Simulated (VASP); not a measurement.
# BaWO4 (I4_1/a) in VASP: single point with PBEsol

Aim: the single point of BaWO4 with PBEsol.

Everything below comes from runs of VASP 6.6.1. Logs are shortened: lines on timing, memory, paths and dates and some standing lists are left out, and cuts for length are marked.

### Step 1. The cell of the first run

The structure is tetragonal, space group I4_1/a (No. 88). Conventional cell: a = 5.667 Å, b = 5.667 Å, c = 12.739 Å, α = 90.00°, β = 90.00°, γ = 90.00°. Ba (site symmetry -4) has 8 O at 2.76 to 2.80 Å within 3.6 Å. W (site symmetry -4) has 4 O at 1.79 Å within 2.4 Å. Within 2.4 Å of O (site symmetry 1) lie 1 W at 1.79 Å.

### Step 2. Single point, PBEsol

Contents of INCAR:

```
SYSTEM = BaWO4
ALGO = Normal
EDIFF = 1E-6
ENCUT = 520
GGA = PS
ISIF = 2
ISMEAR = 1
LASPH = .TRUE.
LCHARG = .TRUE.
LELF = .TRUE.
LREAL = .FALSE.
LVHAR = .TRUE.
LWAVE = .FALSE.
NBANDS = 60
NELM = 60
PREC = Accurate
SIGMA = 0.05
```

Contents of KPOINTS:

```
k-points
0
G
  5 5 5
  0 0 0
```

Contents of POSCAR:

```
BaWO4
1.0
   -2.8333659000      2.8333659000      6.3692668700
    2.8333659000     -2.8333659000      6.3692668700
    2.8333659000      2.8333659000     -6.3692668700
Ba W O
2 2 8
Direct
    0.2500000000      0.7500000000      0.5000000000
    0.5000000000      0.5000000000      0.0000000000
    0.7500000000      0.2500000000      0.5000000000
    0.0000000000      0.0000000000      0.0000000000
    0.1521447700      0.0468918600      0.3562399500
    0.6906519100      0.7959048200      0.6437600500
    0.0593480900      0.4540951800      0.8562399500
    0.5459048200      0.4021447700      0.6052529100
    0.2040951800      0.8478552300      0.8947470900
    0.9531081400      0.3093480900      0.1052529100
    0.7968918600      0.9406519100      0.3947470900
    0.5978552300      0.2031081400      0.1437600500
```

Potentials or basis: VASP PAW PBE potentials, release 64 (Ba_sv, W_sv, O).

The run is started by

```sh
$ cat potpaw_PBE.64/Ba_sv/POTCAR potpaw_PBE.64/W_sv/POTCAR potpaw_PBE.64/O/POTCAR > POTCAR
$ mpirun -np 1 vasp_std > vasp.out
```

OUTCAR:

```text
SYSTEM = BaWO4
   EDIFF = 1E-6
   ENCUT = 520
   GGA = PS
   ISIF = 2
   ISMEAR = 1
   LASPH = .TRUE.
   LREAL = .FALSE.
   NELM = 60
   PREC = Accurate

 ion  position               nearest neighbor table
   1  0.250  0.750  0.500-  10 2.76   6 2.76   9 2.76   5 2.76  12 2.80   8 2.80   7 2.80  11 2.80
                             3 4.01   3 4.01   3 4.01   3 4.01   2 4.26   2 4.26   2 4.26   2 4.26
   2  0.500  0.500  0.000-  11 2.76   8 2.76   7 2.76  12 2.76   6 2.80   9 2.80   5 2.80  10 2.80
                             4 4.01   4 4.01   4 4.01   4 4.01   1 4.26   1 4.26   1 4.26   1 4.26
   3  0.750  0.250  0.500-   7 1.79   8 1.79  11 1.79  12 1.79   1 4.01   1 4.01   1 4.01   1 4.01

   4  0.000  0.000  0.000-   5 1.79   6 1.79   9 1.79  10 1.79   2 4.01   2 4.01   2 4.01   2 4.01

   5  0.152  0.047  0.356-   4 1.79   1 2.76   2 2.80
   6  0.691  0.796  0.644-   4 1.79   1 2.76   2 2.80
   7  0.059  0.454  0.856-   3 1.79   2 2.76   1 2.80
   8  0.546  0.402  0.605-   3 1.79   2 2.76   1 2.80
   9  0.204  0.848  0.895-   4 1.79   1 2.76   2 2.80
  10  0.953  0.309  0.105-   4 1.79   1 2.76   2 2.80
  11  0.797  0.941  0.395-   3 1.79   2 2.76   1 2.80
  12  0.598  0.203  0.144-   3 1.79   2 2.76   1 2.80

  LATTYP: Found a body centered tetragonal cell.
 ALAT       =     5.6667318000
 C/A-ratio  =     2.2479507041

  Lattice vectors:

 A1 = (  -2.8333659000,   2.8333659000,   6.3692668700)
 A2 = (   2.8333659000,  -2.8333659000,   6.3692668700)
 A3 = (   2.8333659000,   2.8333659000,  -6.3692668700)

Analysis of symmetry for initial positions (statically):
=====================================================================
 Subroutine PRICEL returns:
 Original cell was already a primitive cell.

 Routine SETGRP: Setting up the symmetry group for a
 body centered tetragonal supercell.

 Subroutine GETGRP returns: Found  8 space group operations
 (whereof  4 operations were pure point group operations)
 out of a pool of 16 trial point group operations.

The static configuration has the point symmetry S_4 .
 The point group associated with its full space group is C_4h.

Analysis of symmetry for dynamics (positions and initial velocities):
=====================================================================
 Subroutine PRICEL returns:
 Original cell was already a primitive cell.

 Routine SETGRP: Setting up the symmetry group for a
 body centered tetragonal supercell.

 Subroutine GETGRP returns: Found  8 space group operations
 (whereof  4 operations were pure point group operations)
 out of a pool of 16 trial point group operations.

The dynamic configuration has the point symmetry S_4 .
 The point group associated with its full space group is C_4h.

 Subroutine INISYM returns: Found  8 space group operations
 (whereof  4 operations are pure point group operations),
 and found     1 'primitive' translations

----------------------------------------------------------------------------------------

                                     Primitive cell

  volume of cell :     204.5289

  direct lattice vectors                    reciprocal lattice vectors
    -2.833365900  2.833365900  6.369266870     0.000000000  0.176468560  0.078501971
     2.833365900 -2.833365900  6.369266870     0.176468560  0.000000000  0.078501971
     2.833365900  2.833365900 -6.369266870     0.176468560  0.176468560  0.000000000

  length of vectors
     7.524857813  7.524857813  7.524857813     0.193141689  0.193141689  0.249564231

  position of ions in fractional coordinates (direct lattice)
     0.250000000  0.750000000  0.500000000
     0.500000000  0.500000000  0.000000000
     0.750000000  0.250000000  0.500000000
     0.000000000  0.000000000  0.000000000
     0.152144770  0.046891860  0.356239950
     0.690651910  0.795904820  0.643760050
     0.059348090  0.454095180  0.856239950
     0.545904820  0.402144770  0.605252910
     0.204095180  0.847855230  0.894747090
     0.953108140  0.309348090  0.105252910
     0.796891860  0.940651910  0.394747090
     0.597855230  0.203108140  0.143760050

  ion indices of the primitive-cell ions
   primitive index   ion index
                 1           1
                 2           2
                 3           3
                 4           4
                 5           5
                 6           6
                 7           7
                 8           8
                 9           9
                10          10
                11          11
                12          12

----------------------------------------------------------------------------------------

 KPOINTS: k-points

Automatic generation of k-mesh.
 Grid dimensions read from file:
 generate k-points for:    5    5    5

 Generating k-lattice:

  Cartesian coordinates                     Fractional coordinates (reciprocal lattice)
     0.000000000  0.035293712  0.015700394     0.200000000  0.000000000 -0.000000000
     0.035293712  0.000000000  0.015700394     0.000000000  0.200000000 -0.000000000
     0.035293712  0.035293712  0.000000000     0.000000000  0.000000000  0.200000000

  Length of vectors
     0.038628338  0.038628338  0.049912846

  Shift w.r.t. Gamma in fractional coordinates (k-lattice)
     0.000000000  0.000000000  0.000000000

 Subroutine IBZKPT returns following result:
 ===========================================

 Found     21 irreducible k-points:

 Following reciprocal coordinates:
            Coordinates               Weight
  0.000000  0.000000  0.000000      1.000000
  0.200000 -0.000000  0.000000      8.000000
  0.400000  0.000000  0.000000      8.000000
  0.200000  0.200000  0.000000      8.000000
  0.400000  0.200000 -0.000000      8.000000
 -0.400000 -0.200000 -0.400000      8.000000
[... 13 lines left out ...]
 -0.400000  0.400000  0.400000      4.000000
 -0.400000 -0.400000  0.400000      2.000000
   k-points           NKPTS =     21   k-points in BZ     NKDIM =     21   number of bands    NBANDS=     60
   number of dos      NEDOS =    301   number of ions     NIONS =     12
   total plane-waves  NPLWV = 175616
   dimension x,y,z NGX =    56 NGY =   56 NGZ =   56
   dimension x,y,z NGXF=   112 NGYF=  112 NGZF=  112
   ions per type =               2   2   8
   NGX,Y,Z   is equivalent  to a cutoff of  12.37, 12.37, 12.37 a.u.
   NGXF,Y,Z  is equivalent  to a cutoff of  24.74, 24.74, 24.74 a.u.
 SYSTEM =  BaWO4
   PREC   = accura    normal or accurate (medium, high low for compatibility)
   ISTART =      0    job   : 0-new  1-cont  2-samecut
   ICHARG =      2    charge: 1-file 2-atom 10-const
   ISPIN  =      1    spin polarized calculation?
   LNONCOLLINEAR =      F non collinear calculations
   LSORBIT =      F    spin-orbit coupling
   LASPH  =      T    aspherical Exc in radial PAW
   ENCUT  =  520.0 eV  38.22 Ry    6.18 a.u.  13.99 13.99 13.99*2*pi/ulx,y,z
   NELM   =     60;   NELMIN=  2; NELMDL= -5     # of ELM steps
   EDIFF  = 0.1E-05   stopping-criterion for ELM
   LREAL  =      F    real-space projection
   EDIFFG = 0.1E-04   stopping-criterion for IOM
   NSW    =      0    number of steps for IOM
   IBRION =     -1    ionic relax: 0-MD 1-quasi-New 2-CG
   NFREE  =      0    steps in history (QN), initial steepest desc. (CG)
   ISIF   =      2    stress and relaxation
   ISYM   =      2    0-nonsym 1-usesym 2-fastsym
   POTIM  = 0.5000    time-step for ionic-motion
   TEBEG  =    0.0;   TEEND  =   0.0 temperature during run
   PSTRESS=    0.0 pullay stress
   NELECT =      96.0000    total number of electrons
   NUPDOWN=      -1.0000    fix difference up-down
   EMIN   =  10.00;   EMAX   =-10.00  energy-range for DOS
   EFERMI =   0.00;   METHOD = LEGACY
   ISMEAR =     1;   SIGMA  =   0.05  broadening in eV -4-tet -1-fermi 0-gaus
   EFERMI_NEDOS =   21; number of points for ismear=-14 and -15
   IALGO  =     38    algorithm
   IMIX   =      4    mixing-type and parameters
     AMIX     =   0.40;   BMIX     =  1.00
     AMIX_MAG =   1.60;   BMIX_MAG =  1.00
  volume/ion in A,a.u.               =      17.04       115.02
  Fermi-wavevector in a.u.,A,eV,Ry     =   1.272273  2.404247 22.023460  1.618679
  Thomas-Fermi vector in A             =   2.405160
   LORBIT       =      0    0 simple, 1 ext, 2 COOP (PROOUT), +10 PAW based schemes
   GGA     = PS    functional components
   LHFCALC =     F    Hartree Fock is set to
   AEXX    =    0.0000 exact exchange contribution
   IVDW    =     0    specifies the selected vdW correction
   LEPSILON=     F    determine dielectric tensor
   LRPA    =     F    only Hartree local field effects (RPA)
 non-spin polarized calculation
 Methfessel and Paxton  Order N= 1 SIGMA  =   0.05
  energy-cutoff  :      520.00
  volume of cell :      204.53
 maximum number of plane-waves:      5536
   NGX = 27   NGY = 27   NGZ = 27

 number of electron      96.0000006 magnetization

 Free energy of the ion-electron system (eV)
  ---------------------------------------------------
  ext. energy  EPLUGINS =         0.00000000
  ---------------------------------------------------
  free energy    TOTEN  =      -105.12429873 eV

  energy without entropy =     -105.12582774  energy(sigma->0) =     -105.12480840

 E-fermi :   0.5045     XC(G=0):  -9.7607

 val. band max:        0.4965467525   @ k =   0.0000   0.0000   0.0000
 cond. band min:       5.1564770817   @ k =  -0.4000  -0.4000   0.4000
 fundamental gap:      4.6599303292
 Fermi energy:         0.5044756116

 k-point     1 :       0.0000    0.0000    0.0000
  band No.  band energies     occupation
      1     -72.6474      2.00000
      2     -72.6474      2.00000
      3     -37.0838      2.00000
      4     -37.0838      2.00000
      5     -37.0822      2.00000
      6     -37.0822      2.00000
[... 1312 lines left out ...]
     59       7.5697      0.00000
     60       7.7984      0.00000

------------------------ aborting loop because EDIFF is reached ----------------------------------------

  FORCE on cell =-STRESS in cart. coord.  units (eV):
  Direction    XX          YY          ZZ          XY          YZ          ZX
  --------------------------------------------------------------------------------------
  -------------------------------------------------------------------------------------
  Total       -0.8993531     -0.8993531     -0.9291661      0.0000001      0.0000000      0.0000000
  in kB       -7.0450824     -7.0450824     -7.2786224      0.0000010      0.0000000      0.0000000
  external PRESSURE =      -7.1229290 kB  Pullay stress =       0.0000000 kB

 VOLUME and BASIS-vectors are now :
 -----------------------------------------------------------------------------
  energy-cutoff  :      520.00
  volume of cell :      204.53
      direct lattice vectors                 reciprocal lattice vectors
    -2.833365900  2.833365900  6.369266870     0.000000000  0.176468560  0.078501971
     2.833365900 -2.833365900  6.369266870     0.176468560  0.000000000  0.078501971
     2.833365900  2.833365900 -6.369266870     0.176468560  0.176468560  0.000000000

 POSITION                                       TOTAL-FORCE (eV/Angst)
 -----------------------------------------------------------------------------------
      2.83337      0.00000      3.18463         0.000000     -0.000000      0.000000
      0.00000      0.00000      6.36927         0.000000     -0.000000      0.000000
      0.00000      2.83337      3.18463         0.000000     -0.000000      0.000000
      0.00000      0.00000      0.00000         0.000000     -0.000000      0.000000
      0.71114      1.30758     -1.00127         0.060274      0.121670     -0.090210
      2.12223      1.52579      5.36800        -0.060274     -0.121670     -0.090210
      3.54450      1.30758     -2.18336         0.060274      0.121670      0.090210
      1.30758      2.12223      2.18336         0.121670     -0.060274     -0.090210
      4.35915      0.71114      1.00127        -0.121670      0.060274      0.090210
     -1.52579      2.12223      7.37054         0.121670     -0.060274      0.090210
      1.52579      0.71114      8.55263        -0.121670      0.060274     -0.090210
     -0.71114      1.52579      4.18590        -0.060274     -0.121670      0.090210
 -----------------------------------------------------------------------------------
    total drift:                               -0.000000      0.000000      0.000000

  FREE ENERGIE OF THE ION-ELECTRON SYSTEM (eV)
  ---------------------------------------------------
  free  energy   TOTEN  =      -105.1242987286 eV

  energy  without entropy=     -105.1258277430  energy(sigma->0) =     -105.12480840
```

Wall time 7.3 min (1 thread of AMD EPYC 7R43 (Zen 3), shared host); peak memory 0.51 GiB.

Results:

| Property | Result |
| --- | --- |
| Free energy | -105.1243 eV |
| Pressure | -0.7 GPa |
| Largest force | 0.163 eV/Å |
| Band gap on the k mesh | 4.66 eV (least direct gap 4.68 eV) |

Forces in eV/Å, atoms in the order of the input:
```
Ba   0.000  0.000  0.000
Ba   0.000  0.000  0.000
W    0.000  0.000  0.000
W    0.000  0.000  0.000
O    0.060  0.122 -0.090
O   -0.060 -0.122 -0.090
O    0.060  0.122  0.090
O    0.122 -0.060 -0.090
O   -0.122  0.060  0.090
O    0.122 -0.060  0.090
O   -0.122  0.060 -0.090
O   -0.060 -0.122  0.090
```

Caveat: the PAW data sets were made with another functional, which shifts forces and pressure a little; spin-orbit coupling is left out, which moves the levels of the heavy elements; an odd mesh through Γ misses points on the zone boundary, where band edges can lie.
